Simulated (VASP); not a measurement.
# ScIr2 (Fd-3m) in VASP: further runs

ScIr2 is run at these levels: PBEsol; tasks: single point.

All numbers are computed with VASP 6.6.1; they aren't measurements. Logs are shortened: lines on timing, memory, paths and dates and some standing lists are left out, and cuts for length are marked.

### 1 The cell of the first run

It takes space group Fd-3m (No. 227, cubic). The conventional cell has a = 7.198 Å, b = 7.198 Å, c = 7.198 Å, α = 90.00°, β = 90.00°, γ = 90.00°. Within 3.9 Å of Sc (site symmetry -43m) lie 12 Ir at 2.98 Å and 4 Sc at 3.12 Å. Ir (site symmetry -3m) has 6 Ir at 2.54 Å and 6 Sc at 2.98 Å within 3.4 Å.

### 2 Single point, PBEsol

File INCAR:

```
SYSTEM = ScIr2
PREC = Accurate
ENCUT = 520
EDIFF = 1E-6
ISMEAR = 0
SIGMA = 0.1
LREAL = .FALSE.
LASPH = .TRUE.
NELM = 100
ALGO = Normal
ISIF = 2
LWAVE = .FALSE.
LCHARG = .TRUE.
GGA = PS
LELF = .TRUE.
LVHAR = .TRUE.
NBANDS = 38
```

File KPOINTS:

```
regular mesh
0
G
  6 6 6
  0 0 0
```

File POSCAR:

```
ScIr2
1.0
    0.0000000000      3.5989993634      3.5989993634
    3.5989993634      0.0000000000      3.5989993634
    3.5989993634      3.5989993634      0.0000000000
Sc Ir
2 4
Direct
    0.0000000000      0.0000000000      0.0000000000
    0.2500000000      0.2500000000      0.2500000000
    0.6250000000      0.6250000000      0.6250000000
    0.1250000000      0.6250000000      0.6250000000
    0.6250000000      0.6250000000      0.1250000000
    0.6250000000      0.1250000000      0.6250000000
```

Potentials or basis: VASP PAW PBE potentials, release 64 (Sc_sv, Ir).

The run is started by

```sh
> cat potpaw_PBE.64/Sc_sv/POTCAR potpaw_PBE.64/Ir/POTCAR > POTCAR
> mpirun -np 1 vasp_std > vasp.out
```

OUTCAR:

```text
SYSTEM = ScIr2
   PREC = Accurate
   ENCUT = 520
   EDIFF = 1E-6
   ISMEAR = 0
   LREAL = .FALSE.
   LASPH = .TRUE.
   NELM = 100
   ISIF = 2
   GGA = PS

 ion  position               nearest neighbor table
   1  0.000  0.000  0.000-   4 2.98   5 2.98   6 2.98   3 2.98   3 2.98   3 2.98   6 2.98   4 2.98
                             6 2.98   5 2.98   4 2.98   5 2.98   2 3.12   2 3.12   2 3.12   2 3.12
   2  0.250  0.250  0.250-   4 2.98   5 2.98   6 2.98   3 2.98   3 2.98   3 2.98   4 2.98   4 2.98
                             5 2.98   6 2.98   5 2.98   6 2.98   1 3.12   1 3.12   1 3.12   1 3.12
   3  0.625  0.625  0.625-   4 2.54   5 2.54   6 2.54   5 2.54   6 2.54   4 2.54   1 2.98   2 2.98
                             1 2.98   2 2.98   1 2.98   2 2.98
   4  0.125  0.625  0.625-   3 2.54   5 2.54   6 2.54   3 2.54   5 2.54   6 2.54   1 2.98   2 2.98
                             2 2.98   1 2.98   2 2.98   1 2.98
   5  0.625  0.625  0.125-   3 2.54   3 2.54   4 2.54   6 2.54   6 2.54   4 2.54   1 2.98   2 2.98
                             1 2.98   2 2.98   1 2.98   2 2.98
   6  0.625  0.125  0.625-   3 2.54   5 2.54   3 2.54   4 2.54   5 2.54   4 2.54   1 2.98   2 2.98
                             1 2.98   2 2.98   1 2.98   2 2.98

  LATTYP: Found a face centered cubic cell.
 ALAT       =     7.1979987268

  Lattice vectors:

 A1 = (   0.0000000000,   3.5989993634,   3.5989993634)
 A2 = (   3.5989993634,   0.0000000000,   3.5989993634)
 A3 = (   3.5989993634,   3.5989993634,   0.0000000000)

Analysis of symmetry for initial positions (statically):
=====================================================================
 Subroutine PRICEL returns:
 Original cell was already a primitive cell.

 Routine SETGRP: Setting up the symmetry group for a
 face centered cubic supercell.

 Subroutine GETGRP returns: Found 48 space group operations
 (whereof 24 operations were pure point group operations)
 out of a pool of 48 trial point group operations.

The static configuration has the point symmetry T_d .
 The point group associated with its full space group is O_h .

Analysis of symmetry for dynamics (positions and initial velocities):
=====================================================================
 Subroutine PRICEL returns:
 Original cell was already a primitive cell.

 Routine SETGRP: Setting up the symmetry group for a
 face centered cubic supercell.

 Subroutine GETGRP returns: Found 48 space group operations
 (whereof 24 operations were pure point group operations)
 out of a pool of 48 trial point group operations.

The dynamic configuration has the point symmetry T_d .
 The point group associated with its full space group is O_h .

 Subroutine INISYM returns: Found 48 space group operations
 (whereof 24 operations are pure point group operations),
 and found     1 'primitive' translations

----------------------------------------------------------------------------------------

                                     Primitive cell

  volume of cell :      93.2342

  direct lattice vectors                    reciprocal lattice vectors
     0.000000000  3.598999363  3.598999363    -0.138927504  0.138927504  0.138927504
     3.598999363  0.000000000  3.598999363     0.138927504 -0.138927504  0.138927504
     3.598999363  3.598999363  0.000000000     0.138927504  0.138927504 -0.138927504

  length of vectors
     5.089753711  5.089753711  5.089753711     0.240629496  0.240629496  0.240629496

  position of ions in fractional coordinates (direct lattice)
     0.000000000  0.000000000  0.000000000
     0.250000000  0.250000000  0.250000000
     0.625000000  0.625000000  0.625000000
     0.125000000  0.625000000  0.625000000
     0.625000000  0.625000000  0.125000000
     0.625000000  0.125000000  0.625000000

  ion indices of the primitive-cell ions
   primitive index   ion index
                 1           1
                 2           2
                 3           3
                 4           4
                 5           5
                 6           6

----------------------------------------------------------------------------------------

 KPOINTS: regular mesh

Automatic generation of k-mesh.
 Grid dimensions read from file:
 generate k-points for:    6    6    6

 Generating k-lattice:

  Cartesian coordinates                     Fractional coordinates (reciprocal lattice)
    -0.023154584  0.023154584  0.023154584     0.166666667  0.000000000  0.000000000
     0.023154584 -0.023154584  0.023154584     0.000000000  0.166666667  0.000000000
     0.023154584  0.023154584 -0.023154584     0.000000000  0.000000000  0.166666667

  Length of vectors
     0.040104916  0.040104916  0.040104916

  Shift w.r.t. Gamma in fractional coordinates (k-lattice)
     0.000000000  0.000000000  0.000000000

 Subroutine IBZKPT returns following result:
 ===========================================

 Found     16 irreducible k-points:

 Following reciprocal coordinates:
            Coordinates               Weight
  0.000000  0.000000  0.000000      1.000000
  0.166667  0.000000  0.000000      8.000000
  0.333333  0.000000  0.000000      8.000000
  0.500000  0.000000  0.000000      4.000000
  0.166667  0.166667  0.000000      6.000000
  0.333333  0.166667  0.000000     24.000000
[... 8 lines left out ...]
 -0.333333  0.333333  0.166667     24.000000
 -0.333333  0.500000  0.166667     12.000000
   k-points           NKPTS =     16   k-points in BZ     NKDIM =     16   number of bands    NBANDS=     38
   number of dos      NEDOS =    301   number of ions     NIONS =      6
   total plane-waves  NPLWV =  64000
   dimension x,y,z NGX =    40 NGY =   40 NGZ =   40
   dimension x,y,z NGXF=    80 NGYF=   80 NGZF=   80
   ions per type =               2   4
   NGX,Y,Z   is equivalent  to a cutoff of  13.07, 13.07, 13.07 a.u.
   NGXF,Y,Z  is equivalent  to a cutoff of  26.13, 26.13, 26.13 a.u.
 SYSTEM =  ScIr2
   PREC   = accura    normal or accurate (medium, high low for compatibility)
   ISTART =      0    job   : 0-new  1-cont  2-samecut
   ICHARG =      2    charge: 1-file 2-atom 10-const
   ISPIN  =      1    spin polarized calculation?
   LNONCOLLINEAR =      F non collinear calculations
   LSORBIT =      F    spin-orbit coupling
   LASPH  =      T    aspherical Exc in radial PAW
   ENCUT  =  520.0 eV  38.22 Ry    6.18 a.u.   9.46  9.46  9.46*2*pi/ulx,y,z
   NELM   =    100;   NELMIN=  2; NELMDL= -5     # of ELM steps
   EDIFF  = 0.1E-05   stopping-criterion for ELM
   LREAL  =      F    real-space projection
   EDIFFG = 0.1E-04   stopping-criterion for IOM
   NSW    =      0    number of steps for IOM
   IBRION =     -1    ionic relax: 0-MD 1-quasi-New 2-CG
   NFREE  =      0    steps in history (QN), initial steepest desc. (CG)
   ISIF   =      2    stress and relaxation
   ISYM   =      2    0-nonsym 1-usesym 2-fastsym
   POTIM  = 0.5000    time-step for ionic-motion
   TEBEG  =    0.0;   TEEND  =   0.0 temperature during run
   PSTRESS=    0.0 pullay stress
   NELECT =      58.0000    total number of electrons
   NUPDOWN=      -1.0000    fix difference up-down
   EMIN   =  10.00;   EMAX   =-10.00  energy-range for DOS
   EFERMI =   0.00;   METHOD = LEGACY
   ISMEAR =     0;   SIGMA  =   0.10  broadening in eV -4-tet -1-fermi 0-gaus
   EFERMI_NEDOS =   21; number of points for ismear=-14 and -15
   IALGO  =     38    algorithm
   IMIX   =      4    mixing-type and parameters
     AMIX     =   0.40;   BMIX     =  1.00
     AMIX_MAG =   1.60;   BMIX_MAG =  1.00
  volume/ion in A,a.u.               =      15.54       104.86
  Fermi-wavevector in a.u.,A,eV,Ry     =   1.397523  2.640936 26.573150  1.953071
  Thomas-Fermi vector in A             =   2.520771
   LORBIT       =      0    0 simple, 1 ext, 2 COOP (PROOUT), +10 PAW based schemes
   GGA     = PS    functional components
   LHFCALC =     F    Hartree Fock is set to
   AEXX    =    0.0000 exact exchange contribution
   IVDW    =     0    specifies the selected vdW correction
   LEPSILON=     F    determine dielectric tensor
   LRPA    =     F    only Hartree local field effects (RPA)
 non-spin polarized calculation
 Gauss-broadening in eV      SIGMA  =   0.10
  energy-cutoff  :      520.00
  volume of cell :       93.23
 maximum number of plane-waves:      2565
 NGX is ok and might be reduce to    40
   NGX = 19   NGY = 19   NGZ = 19

 number of electron      57.9999999 magnetization

 Free energy of the ion-electron system (eV)
  ---------------------------------------------------
  ext. energy  EPLUGINS =         0.00000000
  ---------------------------------------------------
  free energy    TOTEN  =       -56.63323499 eV

  energy without entropy =      -56.60762884  energy(sigma->0) =      -56.62043192

 E-fermi :   8.2869     XC(G=0): -12.9502

 val. band max:        8.2770326913   @ k =  -0.1667   0.1667   0.0000
 cond. band min:       8.3585998798   @ k =   0.1667   0.1667   0.0000
 fundamental gap:      0.0815671885
 Fermi energy:         8.2868605214

 k-point     1 :       0.0000    0.0000    0.0000
  band No.  band energies     occupation
      1     -40.9752      2.00000
      2     -40.9021      2.00000
      3     -19.7833      2.00000
      4     -19.7833      2.00000
      5     -19.7833      2.00000
      6     -19.6016      2.00000
[... 30 lines left out ...]
     37      11.1614      0.00000
     38      11.1614      0.00000

 k-point     2 :       0.1667    0.0000    0.0000
  band No.  band energies     occupation
      1     -40.9714      2.00000
      2     -40.9058      2.00000
      3     -19.7868      2.00000
      4     -19.7868      2.00000
      5     -19.7798      2.00000
      6     -19.6074      2.00000
[... 30 lines left out ...]
     37      11.1612      0.00000
     38      11.2288      0.00000

 k-point     3 :       0.3333    0.0000    0.0000
  band No.  band energies     occupation
      1     -40.9623      2.00000
      2     -40.9146      2.00000
      3     -19.7932      2.00000
      4     -19.7932      2.00000
      5     -19.7807      2.00000
      6     -19.6108      2.00000
[... 30 lines left out ...]
     37      11.1607      0.00000
     38      11.3652      0.00000

 k-point     4 :       0.5000    0.0000    0.0000
  band No.  band energies     occupation
      1     -40.9561      2.00000
      2     -40.9206      2.00000
      3     -19.7961      2.00000
      4     -19.7961      2.00000
      5     -19.7853      2.00000
      6     -19.6082      2.00000
[... 30 lines left out ...]
     37      11.1388      0.00000
     38      11.1604      0.00000
[... 375 lines left out ...]
      4     -19.8054      2.00000
      5     -19.7362      2.00000
      6     -19.6506      2.00000
[... 30 lines left out ...]
     37      10.9860      0.00000
     38      11.3120      0.00000

 k-point    15 :      -0.3333    0.3333    0.1667
  band No.  band energies     occupation
      1     -40.9472      2.00000
      2     -40.9294      2.00000
      3     -19.8243      2.00000
      4     -19.8097      2.00000
      5     -19.7250      2.00000
      6     -19.6606      2.00000
[... 30 lines left out ...]
     37      11.0126      0.00000
     38      11.3241      0.00000

 k-point    16 :      -0.3333    0.5000    0.1667
  band No.  band energies     occupation
      1     -40.9382      2.00000
      2     -40.9382      2.00000
      3     -19.8196      2.00000
      4     -19.8196      2.00000
      5     -19.6932      2.00000
      6     -19.6932      2.00000
[... 30 lines left out ...]
     37      11.4102      0.00000
     38      11.4521      0.00000

------------------------ aborting loop because EDIFF is reached ----------------------------------------

  FORCE on cell =-STRESS in cart. coord.  units (eV):
  Direction    XX          YY          ZZ          XY          YZ          ZX
  --------------------------------------------------------------------------------------
  -------------------------------------------------------------------------------------
  Total        8.6151440      8.6151440      8.6151440     -0.0000000      0.0000000     -0.0000000
  in kB      148.0463886    148.0463886    148.0463886     -0.0000000      0.0000000     -0.0000000
  external PRESSURE =     148.0463886 kB  Pullay stress =       0.0000000 kB

 VOLUME and BASIS-vectors are now :
 -----------------------------------------------------------------------------
  energy-cutoff  :      520.00
  volume of cell :       93.23
      direct lattice vectors                 reciprocal lattice vectors
     0.000000000  3.598999363  3.598999363    -0.138927504  0.138927504  0.138927504
     3.598999363  0.000000000  3.598999363     0.138927504 -0.138927504  0.138927504
     3.598999363  3.598999363  0.000000000     0.138927504  0.138927504 -0.138927504

 POSITION                                       TOTAL-FORCE (eV/Angst)
 -----------------------------------------------------------------------------------
      0.00000      0.00000      0.00000         0.000000      0.000000      0.000000
      1.79950      1.79950      1.79950        -0.000000     -0.000000     -0.000000
      4.49875      4.49875      4.49875        -0.000000      0.000000     -0.000000
      4.49875      2.69925      2.69925        -0.000000      0.000000     -0.000000
      2.69925      2.69925      4.49875        -0.000000      0.000000     -0.000000
      2.69925      4.49875      2.69925        -0.000000      0.000000     -0.000000
 -----------------------------------------------------------------------------------
    total drift:                                0.000000      0.000000      0.000000

  FREE ENERGIE OF THE ION-ELECTRON SYSTEM (eV)
  ---------------------------------------------------
  free  energy   TOTEN  =       -56.6332349911 eV

  energy  without entropy=      -56.6076288440  energy(sigma->0) =      -56.62043192
```

Run time: 2.2 min. Hardware: 1 thread of AMD EPYC 7R13, shared host; peak memory 0.23 GiB.

What came out:

| Property | Result |
| --- | --- |
| Free energy | -56.6332 eV |
| Pressure | 14.8 GPa |
| Band gap on the k mesh | zero (band 29 reaches 8.36 eV, above the bottom of band 30 at 7.71 eV) |

Caveat: the PAW data sets were made with another functional, which shifts forces and pressure a little; spin-orbit coupling is left out, which moves the levels of the heavy elements.

### 3 Single point, PBEsol

This run uses another cell than the first one, of 15.87 Å³/atom, 1.021 times its volume.

File INCAR:

```
SYSTEM = ScIr2
  PREC = Accurate
  ENCUT = 520
  EDIFF = 1E-6
  ISMEAR = 0
  SIGMA = 0.1
  LREAL = .False.
  LASPH = .True.
  NELM = 80
  ALGO = Normal
  ISIF = 2
  LWAVE = .False.
  LCHARG = .False.
  GGA = PS
  NBANDS = 38
```

File KPOINTS:

```
Automatic mesh
0
Gamma
  6 6 6
  0 0 0
```

POSCAR: that of step 2 with these lines changed.

```diff
@@ -2,5 +2,5 @@
 1.0
-    0.0000000000      3.5989993634      3.5989993634
-    3.5989993634      0.0000000000      3.5989993634
-    3.5989993634      3.5989993634      0.0000000000
+    0.0000000000      3.6243452644      3.6243452644
+    3.6243452644      0.0000000000      3.6243452644
+    3.6243452644      3.6243452644      0.0000000000
 Sc Ir
```

Potentials or basis: VASP PAW PBE potentials, release 64 (Sc_sv, Ir).

The run is started by

```sh
> cat potpaw_PBE.64/Sc_sv/POTCAR potpaw_PBE.64/Ir/POTCAR > POTCAR
> mpirun -np 1 vasp_std > vasp.out
```

Wall time 2.1 min (1 thread of AMD EPYC 7R13, shared host); peak memory 0.23 GiB.

It converged, with:

| Property | Result |
| --- | --- |
| Free energy | -56.7787 eV |
| Pressure | 8.7 GPa |
| Band gap on the k mesh | zero (band 29 reaches 8.09 eV, above the bottom of band 30 at 7.46 eV) |

Levels at points of the mesh, in eV from the Fermi level:
```
           k point  band 25  band 26  band 27  band 28  band 29  band 30  band 31  band 32  band 33  band 34
(0.00, 0.00, 0.00)    -0.62    -0.62    -0.62    -0.62    -0.33    -0.33    -0.33     1.34     2.14     2.14
(0.50, 0.00, 0.00)    -0.86    -0.86    -0.76    -0.28    -0.28     0.87     0.87     1.05     1.05     1.09
(0.50, 0.50, 0.00)    -2.80    -2.80    -0.71    -0.71    -0.56    -0.56     0.46     0.46     1.97     1.97
```

Caveat: the PAW data sets were made with another functional, which shifts forces and pressure a little; spin-orbit coupling is left out, which moves the levels of the heavy elements.

### 4 Single point, PBEsol

This run uses another cell than the first one, of 16.20 Å³/atom, 1.043 times its volume.

File INCAR:

```
  ALGO = Normal
  EDIFF = 1E-6
  ENCUT = 520
  GGA = PS
  ISIF = 2
  ISMEAR = 0
  LASPH = True
  LCHARG = False
  LREAL = False
  LWAVE = False
  NBANDS = 38
  NELM = 100
  PREC = Accurate
  SIGMA = 0.1
```

File KPOINTS:

```
k-points
0
Gamma
  6 6 6
```

POSCAR: that of step 3 with these lines changed.

```diff
@@ -2,5 +2,5 @@
 1.0
-    0.0000000000      3.6243452644      3.6243452644
-    3.6243452644      0.0000000000      3.6243452644
-    3.6243452644      3.6243452644      0.0000000000
+    0.0000000000      3.6493415389      3.6493415389
+    3.6493415389      0.0000000000      3.6493415389
+    3.6493415389      3.6493415389      0.0000000000
 Sc Ir
```

The run is started by

```sh
> cat potpaw_PBE.64/Sc_sv/POTCAR potpaw_PBE.64/Ir/POTCAR > POTCAR
> mpirun -np 1 vasp_std > vasp.out
```

Run time: 1.9 min. Hardware: 1 thread of AMD EPYC 7R13, shared host; peak memory 0.23 GiB.

Results (log left out):

```
Free energy            : -56.8522 eV
Pressure               : 3.2 GPa
Band gap on the k mesh : zero (band 29 reaches 7.83 eV, above the bottom of band 30 at 7.22 eV)
```

Levels at points of the mesh, in eV from the Fermi level:
```csv
k point,band 25,band 26,band 27,band 28,band 29,band 30,band 31,band 32,band 33,band 34
"(0.00, 0.00, 0.00)",-0.61,-0.61,-0.58,-0.58,-0.32,-0.32,-0.32,1.29,2.09,2.09
"(0.50, 0.00, 0.00)",-0.84,-0.84,-0.74,-0.28,-0.28,0.87,0.87,1.04,1.04,1.07
"(0.50, 0.50, 0.00)",-2.72,-2.72,-0.69,-0.69,-0.54,-0.54,0.46,0.46,1.92,1.92
```

Caveat: the PAW data sets were made with another functional, which shifts forces and pressure a little; spin-orbit coupling is left out, which moves the levels of the heavy elements.

(Part 1 of 2 ends here.)
